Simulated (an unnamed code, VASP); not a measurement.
# FeGe: VASP beside the unnamed code, part 2 of 2

Wanted: the spread between two codes on one cell, functional and k mesh.

VASP 6.6.1 and the unnamed code.

So far. Step 2 (unnamed code: single point, PBEsol, DFT+U): The run ends at a pressure of 11.16 GPa.

**3. VASP: single point, PBEsol, DFT+U**

Level of this step: PBEsol, DFT+U (Fe d 5.3 eV), spin-polarised from a ferromagnetic start; plane waves and PAW (Ge_d, Fe) (VASP).

The same cell, functional, mesh and smearing now go to VASP, with its own data sets and cutoff.

Lines of VASP's logs that name or quote its potential files are left out.

INCAR

```
SYSTEM = FeGe
PREC = Accurate
ENCUT = 410
EDIFF = 1E-05
NELM = 100
ISMEAR = 0
SIGMA = 0.05
LREAL = .FALSE.
ALGO = Normal
GGA = PS
NBANDS = 43
ISPIN = 2
MAGMOM = 0 0 0 3 3 3
LDAU = .TRUE.
LDAUTYPE = 2
LDAUL = -1 2
LDAUU = 0 5.3
LDAUJ = 0 0
LDAUPRINT = 1
LASPH = .TRUE.
LMAXMIX = 4
LORBIT = 11
LWAVE = .FALSE.
LCHARG = .FALSE.
KPAR = 4
```

POSCAR

```
FeGe
1.0
    4.9976023358      0.0000000000      0.0000000000
   -2.4988011679      4.3280505808      0.0000000000
    0.0000000000      0.0000000000      4.1157613500
Ge Fe
3 3
Direct
    0.6666666667      0.3333333333      0.5000000000
    0.3333333333      0.6666666667      0.5000000000
    0.0000000000      0.0000000000      0.0000000000
    0.0000000000      0.5000000000      0.0000000000
    0.5000000000      0.5000000000      0.0000000000
    0.5000000000      0.0000000000      0.0000000000
```

KPOINTS

```
Automatic mesh
0
Gamma
6 6 6
0 0 0
```

PAW data sets: Ge_d and Fe (PBE family, release 64).

Command:

```sh
$ mpirun -np 4 vasp_std
```

Numbers of over 12 decimals in the logs are rounded to 6 here.

The log of the run:

```text
[banner, memory and clock lines left out]
running    4 mpi-ranks, on    1 nodes
 distrk:  each k-point on    1 cores,    4 groups
 distr:  one band on    1 cores,    1 groups

 POSCAR found type information on POSCAR GeFe
 POSCAR found :  2 types and       6 ions
|                                                                             |
|               ----> ADVICE to this user running VASP <----                  |
|                                                                             |
|     You enforced a specific xc type in the INCAR file but a different       |
|     [... a line on the potential file left out ...]
|     I HOPE YOU KNOW WHAT YOU ARE DOING!                                     |
|                                                                             |

 LDA part: xc-table for (Slater+PW92), standard interpolation
 POSCAR, INCAR and KPOINTS ok, starting setup
 FFT: planning ... GRIDC
 FFT: planning ... GRID_SOFT
 FFT: planning ... GRID
 WAVECAR not read
 entering main loop
       N       E                     dE             d eps       ncg     rms          rms(c)
DAV:   1     0.616306815170E+03    0.61631E+03   -0.25396E+04  5617   0.340E+03
DAV:   2     0.879884789474E+02   -0.52832E+03   -0.50353E+03  4816   0.749E+02
DAV:   3    -0.246601801338E+02   -0.11265E+03   -0.10782E+03  4847   0.226E+02
DAV:   4    -0.319657416899E+02   -0.73056E+01   -0.72037E+01  5807   0.680E+01
DAV:   5    -0.321337571550E+02   -0.16802E+00   -0.16763E+00  5554   0.109E+01    0.245E+01
DAV:   6    -0.319766697404E+02    0.15709E+00   -0.43414E+01  5504   0.666E+01    0.187E+01
DAV:   7    -0.300053871225E+02    0.19713E+01   -0.10808E+01  5434   0.409E+01    0.939E+00
DAV:   8    -0.302692671834E+02   -0.26388E+00   -0.11756E+00  5961   0.603E+00    0.498E+00
DAV:   9    -0.303845836902E+02   -0.11532E+00   -0.49874E-01  6841   0.668E+00    0.165E+00
DAV:  10    -0.304564651014E+02   -0.71881E-01   -0.12790E-01  5925   0.263E+00    0.746E-01
DAV:  11    -0.305049221076E+02   -0.48457E-01   -0.97381E-02  5811   0.174E+00    0.629E-01
DAV:  12    -0.305155212773E+02   -0.10599E-01   -0.16892E-02  5873   0.897E-01    0.446E-01
DAV:  13    -0.305227386560E+02   -0.72174E-02   -0.14165E-02  6178   0.706E-01    0.296E-01
DAV:  14    -0.305256319910E+02   -0.28933E-02   -0.11769E-02  6273   0.746E-01    0.110E-01
DAV:  15    -0.305261258569E+02   -0.49387E-03   -0.25560E-03  5461   0.299E-01    0.645E-02
DAV:  16    -0.305261730144E+02   -0.47158E-04   -0.33328E-04  5381   0.168E-01    0.316E-02
DAV:  17    -0.305261951347E+02   -0.22120E-04   -0.46609E-05  4590   0.569E-02    0.195E-02
DAV:  18    -0.305262010370E+02   -0.59023E-05   -0.13939E-05  3126   0.272E-02
   1 F= -.30526201E+02 E0= -.30524708E+02  d E =-.298509E-02  mag=     8.3469
```

Hardware: 4 MPI ranks of Intel Xeon 6975P-C (Granite Rapids), shared host.

Parts of OUTCAR (step 3):

```text
ion  position               nearest neighbor table
   1  0.667  0.333  0.500-   6 2.51   6 2.51   4 2.51   4 2.51   5 2.51   5 2.51   2 2.89   2 2.89
                             2 2.89
   2  0.333  0.667  0.500-   6 2.51   6 2.51   4 2.51   4 2.51   5 2.51   5 2.51   1 2.89   1 2.89
                             1 2.89
   3  0.000  0.000  0.000-   4 2.50   5 2.50   4 2.50   5 2.50   6 2.50   6 2.50
   4  0.000  0.500  0.000-   3 2.50   6 2.50   3 2.50   6 2.50   5 2.50   5 2.50   2 2.51   2 2.51
                             1 2.51   1 2.51
   5  0.500  0.500  0.000-   3 2.50   6 2.50   6 2.50   3 2.50   4 2.50   4 2.50   2 2.51   2 2.51
                             1 2.51   1 2.51
   6  0.500  0.000  0.000-   4 2.50   5 2.50   5 2.50   4 2.50   3 2.50   3 2.50   2 2.51   2 2.51
                             1 2.51   1 2.51

  LATTYP: Found a hexagonal cell.
 ALAT       =     4.9976023358
 C/A-ratio  =     0.8235471879

 Subroutine GETGRP returns: Found 24 space group operations
 (whereof 24 operations were pure point group operations)

The static configuration has the point symmetry D_6h.

 Found     28 irreducible k-points:

   k-points           NKPTS =     28   k-points in BZ     NKDIM =     28   number of bands    NBANDS=     43

   dimension x,y,z NGX =    36 NGY =   36 NGZ =   28
   dimension x,y,z NGXF=    72 NGYF=   72 NGZF=   56

   ENCUT  =  410.0 eV  30.13 Ry    5.49 a.u.   8.25  8.25  6.80*2*pi/ulx,y,z

   NELECT =      66.0000    total number of electrons

 k-points in reciprocal lattice and weights: Automatic mesh
   0.00000000  0.00000000  0.00000000       0.005
   0.16666667 -0.00000000  0.00000000       0.028
   0.33333333  0.00000000  0.00000000       0.028
   0.50000000 -0.00000000  0.00000000       0.014
   0.16666667  0.16666667  0.00000000       0.028
   0.33333333  0.16666667  0.00000000       0.056
   0.33333333  0.33333333  0.00000000       0.009
   0.00000000  0.00000000  0.16666667       0.009
   0.16666667 -0.00000000  0.16666667       0.056
[...]
0.33333333  0.16666667  0.50000000       0.056
   0.33333333  0.33333333  0.50000000       0.009

atom =   4  type =  2  l = 2

 onsite density matrix

spin component  1

  0.9389  0.0000 -0.0070  0.0000  0.0001
  0.0000  0.9441  0.0000 -0.0038  0.0000
 -0.0070  0.0000  0.9228 -0.0000 -0.0040
  0.0000 -0.0038 -0.0000  0.9398 -0.0000
  0.0001  0.0000 -0.0040 -0.0000  0.9388

spin component  2

  0.3046 -0.0000 -0.0682 -0.0000 -0.1585
 -0.0000  0.1036  0.0000  0.0227 -0.0000
 -0.0682  0.0000  0.7119  0.0000 -0.0394
 -0.0000  0.0227  0.0000  0.1299  0.0000
 -0.1585 -0.0000 -0.0394  0.0000  0.4876

 occupancies and eigenvectors

  o =  0.0905  v =  0.0000  0.0000  0.0000  0.0000  0.0000 -0.0000 -0.8660 -0.0000  0.5000 -0.0000      0.0000  0.0000  0.0000  0.0000  0.0000  0.0000  0.0000  0.0000  0.0000  0.0000
  o =  0.1430  v =  0.0000  0.0000  0.0000  0.0000  0.0000  0.0000  0.5000  0.0000  0.8660  0.0000      0.0000  0.0000  0.0000  0.0000  0.0000  0.0000  0.0000  0.0000  0.0000  0.0000
  o =  0.2010  v =  0.0000  0.0000  0.0000  0.0000  0.0000  0.8559 -0.0000  0.1524 -0.0000  0.4942      0.0000  0.0000  0.0000  0.0000  0.0000  0.0000  0.0000  0.0000  0.0000  0.0000
  o =  0.5791  v =  0.0000  0.0000  0.0000  0.0000  0.0000  0.5000  0.0000 -0.0000 -0.0000 -0.8660      0.0000  0.0000  0.0000  0.0000  0.0000  0.0000  0.0000  0.0000  0.0000  0.0000
  o =  0.7240  v =  0.0000  0.0000  0.0000  0.0000  0.0000 -0.1320  0.0000  0.9883  0.0000 -0.0762      0.0000  0.0000  0.0000  0.0000  0.0000  0.0000  0.0000  0.0000  0.0000  0.0000
  o =  0.9194  v =  0.3317 -0.0000  0.9237 -0.0000  0.1915  0.0000  0.0000  0.0000  0.0000  0.0000      0.0000  0.0000  0.0000  0.0000  0.0000  0.0000  0.0000  0.0000  0.0000  0.0000
  o =  0.9376  v = -0.0000 -0.5000 -0.0000 -0.8660 -0.0000  0.0000  0.0000  0.0000  0.0000  0.0000      0.0000  0.0000  0.0000  0.0000  0.0000  0.0000  0.0000  0.0000  0.0000  0.0000
  o =  0.9387  v =  0.5000  0.0000  0.0000  0.0000 -0.8660  0.0000  0.0000  0.0000  0.0000  0.0000      0.0000  0.0000  0.0000  0.0000  0.0000  0.0000  0.0000  0.0000  0.0000  0.0000
[...]
o =  0.1430  v =  0.0000  0.0000  0.0000  0.0000  0.0000  0.0000 -1.0000 -0.0000  0.0000 -0.0000      0.0000  0.0000  0.0000  0.0000  0.0000  0.0000  0.0000  0.0000  0.0000  0.0000
  o =  0.2010  v =  0.0000  0.0000  0.0000  0.0000  0.0000  0.0000  0.0000  0.1524 -0.0000 -0.9883      0.0000  0.0000  0.0000  0.0000  0.0000  0.0000  0.0000  0.0000  0.0000  0.0000
  o =  0.5791  v =  0.0000  0.0000  0.0000  0.0000  0.0000  1.0000  0.0000  0.0000  0.0000  0.0000      0.0000  0.0000  0.0000  0.0000  0.0000  0.0000  0.0000  0.0000  0.0000  0.0000
  o =  0.7240  v =  0.0000  0.0000  0.0000  0.0000  0.0000  0.0000 -0.0000  0.9883 -0.0000  0.1524      0.0000  0.0000  0.0000  0.0000  0.0000  0.0000  0.0000  0.0000  0.0000  0.0000
  o =  0.9194  v =  0.0000 -0.0000 -0.9237  0.0000  0.3830  0.0000  0.0000  0.0000  0.0000  0.0000      0.0000  0.0000  0.0000  0.0000  0.0000  0.0000  0.0000  0.0000  0.0000  0.0000
  o =  0.9376  v =  0.0000 -1.0000  0.0000  0.0000  0.0000  0.0000  0.0000  0.0000  0.0000  0.0000      0.0000  0.0000  0.0000  0.0000  0.0000  0.0000  0.0000  0.0000  0.0000  0.0000
  o =  0.9387  v =  1.0000  0.0000  0.0000  0.0000  0.0000  0.0000  0.0000  0.0000  0.0000  0.0000      0.0000  0.0000  0.0000  0.0000  0.0000  0.0000  0.0000  0.0000  0.0000  0.0000
  o =  0.9423  v =  0.0000  0.0000  0.3830  0.0000  0.9237  0.0000  0.0000  0.0000  0.0000  0.0000      0.0000  0.0000  0.0000  0.0000  0.0000  0.0000  0.0000  0.0000  0.0000  0.0000
  o =  0.9463  v =  0.0000 -0.0000  0.0000 -1.0000  0.0000  0.0000  0.0000  0.0000  0.0000  0.0000      0.0000  0.0000  0.0000  0.0000  0.0000  0.0000  0.0000  0.0000  0.0000  0.0000

 average (electrostatic) potential at core
       1 -72.3377       2 -72.3377       3 -72.1323       4 -42.6744       5 -42.6744
       6 -42.6744

 E-fermi :   6.6599

 spin component 1
 k-point     1 :       0.0000    0.0000    0.0000
  band No.  band energies     occupation
    ...
     34       3.6262      1.00000
     35       3.7352      1.00000
     36       4.2480      1.00000
     37       5.9731      1.00000
     38       5.9731      1.00000
     39       9.0072      0.00000
     40       9.5880      0.00000
     41      10.8489      0.00000
     42      10.8489      0.00000
     43      11.2339      0.00000

 k-point     2 :       0.1667   -0.0000    0.0000
  band No.  band energies     occupation
    ...
     33       3.0818      1.00000
     34       3.9556      1.00000
     35       4.3143      1.00000
     36       5.1737      1.00000
     37       6.4129      1.00000
     38       6.7455      0.00774
     39       9.3775      0.00000
     40       9.3825      0.00000
     41      10.0332      0.00000
     42      10.2766      0.00000
    ...

 k-point     3 :       0.3333    0.0000    0.0000
  band No.  band energies     occupation
    ...
     32       2.4807      1.00000
     33       2.6173      1.00000
     34       4.5912      1.00000
     35       5.0562      1.00000
     36       5.9949      1.00000
     37       7.6444      0.00000
     38       7.8945      0.00000
     39       8.2164      0.00000
     40       9.0084      0.00000
     41       9.6365      0.00000
    ...

 k-point     4 :       0.5000   -0.0000    0.0000
  band No.  band energies     occupation
    ...
     31       2.2122      1.00000
     32       2.3679      1.00000
     33       2.4789      1.00000
     34       4.6469      1.00000
     35       5.9909      1.00000
     36       6.8715      0.00000
     37       7.1116      0.00000
     38       7.1772      0.00000
     39       8.6764      0.00000
     40       9.5379      0.00000
    ...

 k-point     5 :       0.1667    0.1667    0.0000
  band No.  band energies     occupation
    ...
     32       2.6941      1.00000
     33       2.7136      1.00000
     34       4.7343      1.00000
     35       4.7499      1.00000
     36       5.3593      1.00000
     37       7.2747      0.00000
     38       7.9939      0.00000
     39       9.0155      0.00000
     40       9.1014      0.00000
     41       9.1244      0.00000
    ...

 k-point     6 :       0.3333    0.1667    0.0000
  band No.  band energies     occupation
    ...
     32       2.4342      1.00000
     33       2.6531      1.00000
     34       4.9911      1.00000
     35       5.8724      1.00000
     36       6.0651      1.00000
     37       7.3857      0.00000
     38       7.6080      0.00000
     39       8.4199      0.00000
     40       8.8051      0.00000
     41       8.9764      0.00000
    ...

  Total        3.6931868      3.6931868      4.1817444      0.0000000      0.0000000      0.0000000
  in kB       66.4672401     66.4672401     75.2599388      0.0000000      0.0000000      0.0000000
  external PRESSURE =      69.3981397 kB  Pullay stress =       0.0000000 kB

  energy-cutoff  :      410.00
  volume of cell :       89.02
      direct lattice vectors                 reciprocal lattice vectors
     4.997602336  0.000000000  0.000000000     0.200095953  0.115525452  0.000000000
    -2.498801168  4.328050581  0.000000000     0.000000000  0.231050904  0.000000000
     0.000000000  0.000000000  4.115761350     0.000000000  0.000000000  0.242968412

 POSITION                                       TOTAL-FORCE (eV/Angst)
 -----------------------------------------------------------------------------------
      2.49880      1.44268      2.05788        -0.000000      0.000000      0.000000
     -0.00000      2.88537      2.05788         0.000000      0.000000      0.000000
      0.00000      0.00000      0.00000        -0.000000      0.000000      0.000000
     -1.24940      2.16403      0.00000        -0.000000      0.000000      0.000000
      1.24940      2.16403      0.00000        -0.000000      0.000000      0.000000
      2.49880      0.00000      0.00000        -0.000000      0.000000      0.000000
 -----------------------------------------------------------------------------------
    total drift:                                0.000000      0.000000     -0.000000

  FREE ENERGIE OF THE ION-ELECTRON SYSTEM (eV)
  ---------------------------------------------------
  free  energy   TOTEN  =       -30.5262010370 eV

  energy  without entropy=      -30.5232159486  energy(sigma->0) =      -30.52470849

 total charge
# of ion       s       p       d       tot
------------------------------------------
    1        1.164   1.178  10.054  12.396
    2        1.164   1.178  10.054  12.396
    3        1.170   1.196  10.029  12.395
    4        0.438   0.568   6.390   7.396
    5        0.438   0.568   6.390   7.396
    6        0.438   0.568   6.390   7.396
--------------------------------------------------
tot          4.813   5.256  49.307  59.376

 magnetization (x)
# of ion       s       p       d       tot
------------------------------------------
    1        0.008  -0.071  -0.001  -0.064
    2        0.008  -0.071  -0.001  -0.064
    3        0.010  -0.160   0.003  -0.147
    4        0.007  -0.007   2.943   2.943
    5        0.007  -0.007   2.943   2.943
    6        0.007  -0.007   2.943   2.943
--------------------------------------------------
tot          0.047  -0.324   8.831   8.554

[... 6 further parts left out ...]
```

A U on the itinerant d states of such a compound is hard to justify; it moves the bands at the Fermi level and favours large moments.

**4. Differences**

Known differences besides the potentials themselves: U acts on the PAW sphere in VASP and on atomic orbitals in the unnamed code, so only states and trends compare; the data sets hold 90 valence electrons in the unnamed code (default PAW (the set named soft_2) files) and 66 in VASP; the cutoff is 420 eV in the unnamed code and 410 eV in VASP; the unnamed code makes its cores anew for this functional, VASP keeps those of its PBE data sets; site moments are counted in spheres of each program's own size. Total energies have different zeros and are not compared.

The two programs side by side:

| quantity | unnamed code | VASP | difference |
| --- | --- | --- | --- |
| pressure (GPa) | 11.16 | 6.94 | +4.22 |
| pressure without the unnamed code's Pulay correction (GPa) | 11.09 | 6.94 | +4.15 |
| total moment (μB) | 8.26 | 8.35 | -0.08 |
| moment on Fe4 (μB) | 2.81 | 2.94 | -0.14 |
| moment on Fe5 (μB) | 2.81 | 2.94 | -0.14 |
| moment on Fe6 (μB) | 2.81 | 2.94 | -0.14 |
| moment on Ge3 (μB) | -0.10 | -0.15 | +0.04 |
| moment on Ge1 (μB) | -0.04 | -0.06 | +0.02 |
| moment on Ge2 (μB) | -0.04 | -0.06 | +0.02 |

The unnamed code's pressure holds a Pulay correction of 0.07 GPa; VASP's holds none.

**5. What came out**

| Item | Value |
| --- | --- |
| difference in total moment (single point, PBEsol, DFT+U) | -0.083 μB |
| difference in pressure (single point, PBEsol, DFT+U) | 4.2 GPa |

What this shows: The difference in pressure is 4.2 GPa (single point, PBEsol, DFT+U). How closely two codes agree says nothing of how well the functional describes the real material.

[Lines on the potential files, build, host, timing and source positions are cut from VASP's logs without a mark.]

[Logs are printed without paths, hosts, clocks, repeated set-up lines and the standing remarks that a program may print on its own settings, such as how far it seeks lower states.]

[Hosts, paths, dates, database ids (printed as entryN), source tags and the programs' standing remarks are cut or masked in the printed files.]
